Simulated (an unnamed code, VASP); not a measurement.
# YCBr in two plane-wave programs

Wanted: the spread between two codes on one cell, functional and k mesh.

Calculated with the unnamed code; plane waves, with VASP 6.6.1 beside it; single point at PBEsol, single point at LDA and single point at RPBE.

**1. The starting structure**

The cell holds 6 atoms: 2 Br, 2 Y and 2 C. Its edges and angles: a = 3.974 Å, b = 3.974 Å, c = 21.668 Å, α = 90.0°, β = 90.0°, γ = 56.9°. It derives from YCBr. As first built, before any earlier steps moved the atoms (in the runner's words): kind sheets cut from a layered crystal; sheets 1. Vacuum lies along c.

As a file:

```cif
data_structure
_symmetry_space_group_name_H-M 'P 1'
_symmetry_Int_Tables_number 1
_cell_length_a 3.9741
_cell_length_b 3.9741
_cell_length_c 21.6676
_cell_angle_alpha 90.000
_cell_angle_beta 90.000
_cell_angle_gamma 56.938
_cell_volume 286.80
loop_
_atom_site_label
_atom_site_type_symbol
_atom_site_fract_x
_atom_site_fract_y
_atom_site_fract_z
_atom_site_occupancy
Br1 Br 0.48074 0.48074 0.65386 1
Br2 Br 0.04620 0.04620 0.34614 1
Y3 Y 0.13614 0.13614 0.56720 1
Y4 Y 0.39081 0.39081 0.43280 1
C5 C 0.84198 0.84198 0.51748 1
C6 C 0.68497 0.68497 0.48252 1
```

**2. VASP: single point, PBEsol**

A single point gives forces, pressure and levels at one fixed geometry, so differences don't come from the geometry; what else differs is listed under the comparison.

Lines of VASP's logs that name or quote its potential files are left out.

File INCAR:

```
SYSTEM = YCBr
PREC = Normal
ENCUT = 480
EDIFF = 1E-06
NELM = 120
ISMEAR = 0
SIGMA = 0.02
LREAL = .FALSE.
ALGO = Normal
GGA = PS
NBANDS = 28
LORBIT = 11
LWAVE = .FALSE.
LCHARG = .FALSE.
KPAR = 4
IDIPOL = 3
LDIPOL = .TRUE.
DIPOL = 0.5 0.5 0.5
LVHAR = .TRUE.
LVACPOTAV = .TRUE.
```

File POSCAR:

```
YCBr
1.0
    3.9741195070      0.0000000000      0.0000000000
    2.1680764830      3.3306261000      0.0000000000
    0.0000000000      0.0000000000     21.6675556976
Br Y C
2 2 2
Direct
    0.4807442180      0.4807442180      0.6538603570
    0.0462049410      0.0462049410      0.3461396430
    0.1361383490      0.1361383490      0.5672032610
    0.3908108100      0.3908108100      0.4327967390
    0.8419816560      0.8419816560      0.5174841820
    0.6849675040      0.6849675040      0.4825158180
```

File KPOINTS:

```
Automatic mesh
0
Gamma
8 8 1
0 0 0
```

The projector-augmented-wave data sets are Br, Y_sv and C (PBE family, release 64).

Run with:

```
$ mpirun -np 4 vasp_std
```

Numbers of over 12 decimals in the logs are rounded to 6 here.

What it wrote:

```text
[banner, memory and clock lines left out]
running    4 mpi-ranks, on    1 nodes
 distrk:  each k-point on    1 cores,    4 groups
 distr:  one band on    1 cores,    1 groups

 POSCAR found type information on POSCAR BrY C
 POSCAR found :  3 types and       6 ions
|                                                                             |
|               ----> ADVICE to this user running VASP <----                  |
|                                                                             |
|     You enforced a specific xc type in the INCAR file but a different       |
|     [... a line on the potential file left out ...]
|     I HOPE YOU KNOW WHAT YOU ARE DOING!                                     |
|                                                                             |

 LDA part: xc-table for (Slater+PW92), standard interpolation
 POSCAR, INCAR and KPOINTS ok, starting setup
 FFT: planning ... GRIDC
 FFT: planning ... GRID_SOFT
 FFT: planning ... GRID
 WAVECAR not read
 entering main loop
       N       E                     dE             d eps       ncg     rms          rms(c)
DAV:   1     0.303617662560E+03    0.30362E+03   -0.19262E+04  1352   0.123E+03
DAV:   2    -0.105127305273E+02   -0.31413E+03   -0.30879E+03  1508   0.294E+02
DAV:   3    -0.473025229520E+02   -0.36790E+02   -0.36523E+02  1808   0.841E+01
DAV:   4    -0.494592645288E+02   -0.21567E+01   -0.21527E+01  1900   0.203E+01
DAV:   5    -0.495385093076E+02   -0.79245E-01   -0.79195E-01  1728   0.357E+00    0.407E+01
DAV:   6    -0.432918303479E+02    0.62467E+01   -0.21810E+01  1428   0.209E+01    0.320E+01
DAV:   7    -0.435727868606E+02   -0.28096E+00   -0.84480E+00  1696   0.119E+01    0.936E+00
DAV:   8    -0.433538716994E+02    0.21892E+00   -0.32648E+00  1436   0.779E+00    0.152E+00
DAV:   9    -0.433115073766E+02    0.42364E-01   -0.39130E-01  1532   0.298E+00    0.814E-01
DAV:  10    -0.433160057713E+02   -0.44984E-02   -0.59228E-02  1844   0.103E+00    0.536E-01
DAV:  11    -0.433127288619E+02    0.32769E-02   -0.19849E-02  1472   0.605E-01    0.146E-01
DAV:  12    -0.433130064873E+02   -0.27763E-03   -0.23929E-03  1736   0.236E-01    0.813E-02
DAV:  13    -0.433132706778E+02   -0.26419E-03   -0.27841E-04  1744   0.649E-02    0.758E-02
DAV:  14    -0.433134964144E+02   -0.22574E-03   -0.29800E-04  1516   0.794E-02    0.227E-02
DAV:  15    -0.433136305454E+02   -0.13413E-03   -0.51754E-05  1464   0.306E-02    0.114E-02
DAV:  16    -0.433138207278E+02   -0.19018E-03   -0.33534E-05  1312   0.206E-02    0.374E-03
DAV:  17    -0.433138501789E+02   -0.29451E-04   -0.29142E-06  1328   0.680E-03    0.352E-03
DAV:  18    -0.433138853858E+02   -0.35207E-04   -0.19967E-06  1248   0.548E-03    0.269E-03
DAV:  19    -0.433138910238E+02   -0.56380E-05   -0.25186E-07   936   0.217E-03    0.140E-03
DAV:  20    -0.433138949900E+02   -0.39663E-05   -0.17139E-07   960   0.134E-03    0.876E-04
DAV:  21    -0.433138957292E+02   -0.73914E-06   -0.57726E-08   856   0.102E-03
|                                                                             |
|           W    W    AA    RRRRR   N    N  II  N    N   GGGG   !!!           |
|           W    W   A  A   R    R  NN   N  II  NN   N  G    G  !!!           |
|           W    W  A    A  R    R  N N  N  II  N N  N  G       !!!           |
|           W WW W  AAAAAA  RRRRR   N  N N  II  N  N N  G  GGG   !            |
|           WW  WW  A    A  R   R   N   NN  II  N   NN  G    G                |
|           W    W  A    A  R    R  N    N  II  N    N   GGGG   !!!           |
|                                                                             |
|     Did not find any points to average over, which means that no vacuum     |
|     field-free region was found. Please increase the size of  your cell     |
|     in the dimension of the dipole correction to obtain accurate            |
|     workfunction values.                                                    |
|                                                                             |

   1 F= -.43313896E+02 E0= -.43313501E+02  d E =-.789332E-03
```

Parts of OUTCAR (step 2):

```text
ion  position               nearest neighbor table
   1  0.481  0.481  0.654-   3 2.88   3 2.88   3 3.05
   2  0.046  0.046  0.346-   4 2.88   4 2.88   4 3.05
   3  0.136  0.136  0.567-   5 2.32   5 2.61   5 2.61   6 2.66   6 2.66   1 2.88   1 2.88   1 3.05
                             4 3.41   4 3.87   4 3.87
   4  0.391  0.391  0.433-   6 2.32   6 2.61   6 2.61   5 2.66   5 2.66   2 2.88   2 2.88   2 3.05
                             3 3.41   3 3.87   3 3.87
   5  0.842  0.842  0.517-   6 1.33   3 2.32   3 2.61   3 2.61   4 2.66   4 2.66
   6  0.685  0.685  0.483-   5 1.33   4 2.32   4 2.61   4 2.61   3 2.66   3 2.66

  LATTYP: Found a base centered orthorhombic cell.
 ALAT       =     3.7887810207
 B/A-ratio  =     1.8441565656
 C/A-ratio  =     5.7188725290

 Subroutine GETGRP returns: Found  4 space group operations
 (whereof  2 operations were pure point group operations)

The static configuration has the point symmetry C_1h.
 The point group associated with its full space group is C_2h.

 Found     21 irreducible k-points:

   k-points           NKPTS =     21   k-points in BZ     NKDIM =     21   number of bands    NBANDS=     28

   dimension x,y,z NGX =    24 NGY =   24 NGZ =  120
   dimension x,y,z NGXF=    48 NGYF=   48 NGZF=  240

   ENCUT  =  480.0 eV  35.28 Ry    5.94 a.u.   7.10  7.10 38.71*2*pi/ulx,y,z

   NELECT =      44.0000    total number of electrons

 k-points in reciprocal lattice and weights: Automatic mesh
   0.00000000  0.00000000  0.00000000       0.016
   0.12500000  0.00000000  0.00000000       0.062
   0.25000000  0.00000000  0.00000000       0.062
   0.37500000  0.00000000  0.00000000       0.062
   0.50000000  0.00000000  0.00000000       0.031
   0.12500000  0.12500000  0.00000000       0.031
   0.25000000  0.12500000  0.00000000       0.062
   0.37500000  0.12500000  0.00000000       0.062
   0.50000000  0.12500000  0.00000000       0.062
[...]
-0.37500000  0.37500000  0.00000000       0.031
   0.50000000  0.50000000  0.00000000       0.016

 dipolmoment           0.000000      0.000000      0.000000 electrons x Angstroem

 average (electrostatic) potential at core
       1 -67.4033       2 -67.4034       3 -41.4272       4 -41.4272       5 -55.8052
       6 -55.8052

 E-fermi :  -0.8685

 k-point     1 :       0.0000    0.0000    0.0000
  band No.  band energies     occupation
    ...
     19      -3.8892      2.00000
     20      -3.8596      2.00000
     21      -3.6503      2.00000
     22      -1.2953      2.00000
     23      -1.0428      2.00000
     24      -0.0467      0.00000
     25       1.1834      0.00000
     26       1.7918      0.00000
     27       1.9631      0.00000
     28       1.9868      0.00000

 k-point     2 :       0.1250    0.0000    0.0000
  band No.  band energies     occupation
    ...
     19      -4.1082      2.00000
     20      -3.9515      2.00000
     21      -3.8744      2.00000
     22      -1.5670      2.00000
     23      -0.8995      1.97176
     24       0.2061      0.00000
     25       1.5711      0.00000
     26       1.8203      0.00000
     27       2.0342      0.00000
     28       2.1580      0.00000

 k-point     3 :       0.2500    0.0000    0.0000
  band No.  band energies     occupation
    ...
     18      -4.5510      2.00000
     19      -4.5017      2.00000
     20      -4.2052      2.00000
     21      -4.0237      2.00000
     22      -2.1964      2.00000
     23      -0.3476      0.00000
     24       0.8784      0.00000
     25       1.5194      0.00000
     26       2.0991      0.00000
     27       2.3963      0.00000
    ...

  Total       -1.6965160     -1.8905460     -1.5503173      0.1490357      0.1067566      0.1968759
  in kB       -9.4774568    -10.5613905     -8.6607293      0.8325763      0.5963875      1.0998322
  external PRESSURE =      -9.5665255 kB  Pullay stress =       0.0000000 kB

  energy-cutoff  :      480.00
  volume of cell :      286.80
      direct lattice vectors                 reciprocal lattice vectors
     3.974119507  0.000000000  0.000000000     0.251628065 -0.163797698  0.000000000
     2.168076483  3.330626100  0.000000000     0.000000000  0.300243849  0.000000000
     0.000000000  0.000000000 21.667555698     0.000000000  0.000000000  0.046151952

 POSITION                                       TOTAL-FORCE (eV/Angst)
 -----------------------------------------------------------------------------------
      2.95283      1.60118     14.16756        -0.002921     -0.001584     -0.193432
      0.28380      0.15389      7.50000         0.002921      0.001584      0.193432
      0.83619      0.45343     12.28991         0.057411      0.031131     -0.081875
      2.40044      1.30164      9.37765        -0.057411     -0.031131      0.081875
      5.17162      2.80433     11.21262         0.064249      0.034839      0.016581
      4.20720      2.28137     10.45494        -0.064249     -0.034839     -0.016581
 -----------------------------------------------------------------------------------
    total drift:                                0.000043      0.000023      0.000031

  FREE ENERGIE OF THE ION-ELECTRON SYSTEM (eV)
  ---------------------------------------------------
  free  energy   TOTEN  =       -43.3138957292 eV

  energy  without entropy=      -43.3131063972  energy(sigma->0) =      -43.31350106

 vacuum level on the upper side and lower side of the slab         3.689         3.689

 total charge
# of ion       s       p       d       f       tot
--------------------------------------------------
    1        1.601   3.258   0.013   0.000   4.872
    2        1.601   3.258   0.013   0.000   4.872
    3        2.162   6.367   1.046   0.068   9.643
    4        2.162   6.367   1.046   0.068   9.643
    5        0.898   1.580   0.000   0.000   2.478
    6        0.898   1.580   0.000   0.000   2.478
--------------------------------------------------
tot          9.322  22.409   2.119   0.135  33.985

[... 3 further parts left out ...]
```

**3. The unnamed code: single point, PBEsol**

The unnamed code runs on its default PAW (the set named soft_2) files.

The same cell, functional, mesh and smearing now go to the unnamed code, which takes its cutoff from its data sets.

File input.yaml:

```yaml
crystal:
  lattice:
    - [3.974119507, 0.0, 0.0]
    - [2.168076483, 3.3306261, 0.0]
    - [0.0, 0.0, 21.6675556976]
  atoms:
    - { symbol: Br, position: [0.480744218, 0.480744218, 0.653860357] }
    - { symbol: Br, position: [0.046204941, 0.046204941, 0.346139643] }
    - { symbol: "Y", position: [0.136138349, 0.136138349, 0.567203261] }
    - { symbol: "Y", position: [0.39081081, 0.39081081, 0.432796739] }
    - { symbol: C, position: [0.841981656, 0.841981656, 0.517484182] }
    - { symbol: C, position: [0.684967504, 0.684967504, 0.482515818] }
hamiltonian:
  xc: pbesol
  pseudopotentials: { kind: paw }
kpoints:
  mp_grid: { grid: [8, 8, 1] }
scf:
  occupations: { method: gaussian, width: 0.02 }
  n_extra_bands: 5
efield:
  axis: 3
  dipole_correction: true
  ramp_width: 0.04
output:
  forces: true
  eigenvalues: true
  write_density: true
  write_potential: true
  elf: true
  volumetric_format: npy
```

Run with:

```
$ dft run input.yaml --threads 4 --pin off --max-ram 9216MiB --backend cpu --events-out ev --progress --plain --runs-dir out
```

What it wrote:

```text
scf.n_extra_bands = 5 over 22 filled bands (N_el = 44.0): the run solves 27 bands
Engine: dft, x86_64-unknown-linux-gnu
Pseudopotentials: kind: paw
Pseudopotential: Br, paw, valence charge 7, recommended cutoff 420 eV (normal), Br.paw
Pseudopotential: Y, paw, valence charge 11, recommended cutoff 420 eV (normal), Y.paw
Pseudopotential: C, paw, valence charge 4, recommended cutoff 420 eV (normal), C.paw
Functional definition: PBEsol
  exchange = pbesol_x
  correlation = pbesol_c
Crystal: 6 atoms, lattice volume = 286.798 Å³
Basis set: ecut = 420 eV, 5633 PW (Γ), exchange–correlation on 54×54×300 points (8 copies of the dense FFT grid, shifted against one another)
Bands: 27, of which v1, the nominal top of the filled ones, is band 22 counted from 1 (21 counted from 0)
Symmetry: 2 space group operations
k-points: 21 of 64 (time reversal used)
Non-local potential: Br, projectors of the file, l = 0: 2, l = 1: 2, l = 2: 2
Non-local potential: Y, projectors of the file, l = 0: 3, l = 1: 2, l = 2: 2, l = 3: 1
Non-local potential: C, projectors of the file, l = 0: 2, l = 1: 2, l = 2: 1
PAW form: soft (Blöchl's): semilocal exchange-correlation on the pseudo side does not see the compensation charge
PAW frozen core: Br, regenerated for the run's functional, and the local potential with it (the file was generated under x = pbe(κ = 0.804, μ = 0.219515), c = pbe(β = 0.066725))
PAW frozen core: Y, regenerated for the run's functional, and the local potential with it (the file was generated under x = pbe(κ = 0.804, μ = 0.219515), c = pbe(β = 0.066725))
PAW frozen core: C, regenerated for the run's functional, and the local potential with it (the file was generated under x = pbe(κ = 0.804, μ = 0.219515), c = pbe(β = 0.066725))
PAW one-centre angular grid: Br, 110 points (default); XC on 64 Gauss nodes
PAW one-centre angular grid: Y, 590 points (default); XC on 64 Gauss nodes
PAW one-centre angular grid: C, 110 points (default); XC on 64 Gauss nodes
Initial density: superposition of atomic densities (neutral atoms: chi_scale 0, normalization atom), corrected by the library's trained network
Initial wavefunctions: pseudopotential atomic-orbital guess
Functional: x = pbesol(κ = 0.804, μ = 0.123457), c = pbesol(β = 0.046)
SCF iter   1: F=—  HF=-13563.173143 eV  |F-HF|=—  |Δ(HF+E_count)|=         —  Δρ=2.69e-3  dr2=2.66e-2  ethr=1.77e-3  p=-0.000 e·Å  D=-3.36e-11 V/Å  ΔV_dip=0.00 eV  dr2_dipole=3.11e-9  V_vac-E_F(+/−)=4.67/4.67 eV  ⟨swp⟩=9.4  Hψ=3369  notcnv=0
efield: sawtooth ramp at fractional position 0.9800 (placed from the atoms, in the widest stretch of the axis that holds none; the zero of the levels goes with the place), width 0.0400; the density the first Hamiltonian is built on has a dipole p = -0.000 e·Å; the dipole correction subtracts the counter field D = -3.36e-11 V/Å, which shifts the + side's vacuum level by +0.00 eV against the − side's; the planar-averaged density in the ramp window peaks in size at 4.6e-6 e/Å³
preconditioner: auto → LDOS  [insulator: Δε(μ)=0.049 eV  Ē_g=8.930 eV  σ=0.020 eV  W_gap=0.80  n_scr=42 (ndim 8)  ℏωp=11.6 eV  f_vac=0.544  D(μ)=3.59/eV (n_scr^D=10)  ε∞_Penn≈2.7  β→1.0]
SCF iter   2: F=—  HF=-13563.170204 eV  |F-HF|=—  |Δ(HF+E_count)|=   2.94e-3  Δρ=1.07e-3  dr2=2.74e-3  ethr=6.05e-5  p=-0.000 e·Å  D=-3.44e-6 V/Å  ΔV_dip=0.00 eV  dr2_dipole=4.81e-9  V_vac-E_F(+/−)=4.53/4.53 eV  ⟨swp⟩=3.0  Hψ=1126  notcnv=0  defer=15
SCF iter   3: F=—  HF=-13563.169996 eV  |F-HF|=—  |Δ(HF+E_count)|=   2.07e-4  Δρ=3.13e-4  dr2=5.71e-4  ethr=6.23e-6  p=-0.000 e·Å  D=-1.15e-5 V/Å  ΔV_dip=0.00 eV  dr2_dipole=6.43e-9  V_vac-E_F(+/−)=4.56/4.56 eV  ⟨swp⟩=3.0  Hψ=1228  notcnv=0  defer=15
SCF iter   4: F=—  HF=-13563.169931 eV  |F-HF|=—  |Δ(HF+E_count)|=   6.58e-5  Δρ=1.33e-4  dr2=1.04e-4  ethr=1.30e-6  p=-0.000 e·Å  D=-2.06e-6 V/Å  ΔV_dip=0.00 eV  dr2_dipole=7.35e-10  V_vac-E_F(+/−)=4.55/4.55 eV  ⟨swp⟩=2.0  Hψ=764  notcnv=0  defer=15
SCF iter   5: F=—  HF=-13563.169920 eV  |F-HF|=—  |Δ(HF+E_count)|=   1.06e-5  Δρ=3.99e-5  dr2=7.75e-6  ethr=2.36e-7  p=-0.000 e·Å  D=-6.19e-6 V/Å  ΔV_dip=0.00 eV  dr2_dipole=2.28e-9  V_vac-E_F(+/−)=4.55/4.55 eV  ⟨swp⟩=2.0  Hψ=791  notcnv=0  defer=15
SCF iter   6: F=—  HF=-13563.169959 eV  |F-HF|=—  |Δ(HF+E_count)|=   3.90e-5  Δρ=1.38e-5  dr2=1.44e-6  ethr=1.76e-8  p=-0.000 e·Å  D=-2.26e-6 V/Å  ΔV_dip=0.00 eV  dr2_dipole=5.23e-10  V_vac-E_F(+/−)=4.55/4.55 eV  ⟨swp⟩=2.4  Hψ=925  notcnv=0  defer=15
SCF iter   7: F=-13563.169959 eV  HF=-13563.169959 eV  |F-HF|=2.92e-8  |Δ(HF+E_count)|=   1.04e-7  Δρ=3.92e-6  dr2=7.13e-8  ethr=2.27e-10  p=-0.000 e·Å  D=-2.86e-6 V/Å  ΔV_dip=0.00 eV  dr2_dipole=4.49e-10  V_vac-E_F(+/−)=4.55/4.55 eV  ⟨swp⟩=14.9  Hψ=5437  notcnv=0
SCF 1 converged in 7 iterations: F = -13563.169959 eV  dr2 = 7.13e-8
  greatest PAW one-centre occupation: 0.992 electrons in one spin orbital (limit 2), on the Y atom at site 3 (counted from 0), in its partial waves of l = 0
WARN: The input density's exchange-correlation potential varies sharply where the density is thin. Do not read a vacuum level from v_tot or v_xc, or from such a field of the output density. On a cell that repeats whose density bears no net charge and no dipole along the vacuum's axis use v_es (v_loc + v_h of the components); under efield.dipole_correction with no amplitude use v_es + v_field, which holds any external [...]
SCF converged after 7 iterations
Free energy (F): -13563.169959 eV
Harris-Foulkes:  -13563.169959 eV  (|F-HF|=2.92e-8)
Internal energy: -13563.169153 eV  (E = F + TS)
E sigma→0 (E₀):  -13563.169556 eV
Entropy (-TS):   -0.000805 eV (-0.134 meV/atom)
Fermi energy:    1.162059 eV
Dipole field:    D = 0.000021 V/Å  (p = 0.000033 e·Å, saw-weighted, corrected)
Work function:   Φ+ = 4.5530 eV   Φ− = 4.5535 eV
Levels:          The Fermi level and band energies are counted from a zero that moves with the ramp; work functions are not
--- Per-component energies (eV) ---
  E_band       = -575.904260
  E_kinetic    = 1053.810982
  E_local      = -21785.885815  (includes V_loc(G=0)·N_el)
  E_nonlocal   = 298.582600
  E_hartree    = 10363.646248
  E_xc         = -963.576839
  E_vxc        = -724.869866  (∫ρ·V_xc dr)
  E_paw        = -10142.363053  (= ΣΔE_a)
  E_vpaw       = -144.855075  (= ΣTr[D̂ρ^β])
  E_aug_tail   = 0.000019  (compensation charges beyond the density's cutoff)
  E_efield     = 0.000000  (sawtooth field / dipole correction)
  E_vefield    = 0.000000  (∫n·V_field dr)
  E_ewald      = 7612.092417
  E_core_change = 0.524287  (= ΣΔE_core)
  E_smearing   = -0.000805  (= −TS)
  E_closure    = -0.000000  (closes the sum)
  Σ components = -13563.169959   (vs F -13563.169959, Δ=0.00e0)
--- Forces (eV/Å), atoms counted from 1 ---
  atom   1  Br    -0.00391106    -0.00212078    -0.19561441
  atom   2  Br     0.00390909     0.00211971     0.19560275
  atom   3  Y      0.06061421     0.03286826    -0.07815124
  atom   4  Y     -0.06060914    -0.03286551     0.07818808
  atom   5  C     -0.03518720    -0.01908038    -0.06033267
  atom   6  C      0.03518396     0.01907862     0.06029237
  max |Σ_I F_I| component: 1.51e-5 eV/Å
--- Band table (eV; the first three rows and the last of 21) ---
  k-point 0: bands = [... 18 lower, -1.8637, -1.8367, -1.6243, 0.7347, 0.9870, 1.9846, 3.2137, 3.8246, ... 1 higher]
  k-point 1: bands = [... 18 lower, -2.0822, -1.9254, -1.8527, 0.4628, 1.1306, 2.2372, 3.6014, 3.8505, ... 1 higher]
  k-point 2: bands = [... 18 lower, -2.4748, -2.1792, -2.0038, -0.1669, 1.6828, 2.9095, 3.5496, 4.1291, ... 1 higher]
  k-point 20: bands = [... 18 lower, -2.2459, -2.1131, -1.7699, 0.7020, 3.1741, 3.4206, 4.1006, 4.3465, ... 1 higher]
```

Wall time 3.5 s (4 threads of Intel Xeon Platinum 8488C (Sapphire Rapids), shared host); peak memory 0.68 GiB; 13 s of CPU time.

(Continued in part 2 of 2.)

[Lines on the potential files, build, host, timing and source positions are cut from VASP's logs without a mark.]

[Logs are printed without paths, hosts, clocks, repeated set-up lines and the standing remarks that a program may print on its own settings, such as how far it seeks lower states.]

[Hosts, paths, dates, database ids (printed as entryN), source tags and the programs' standing remarks are cut or masked in the printed files.]
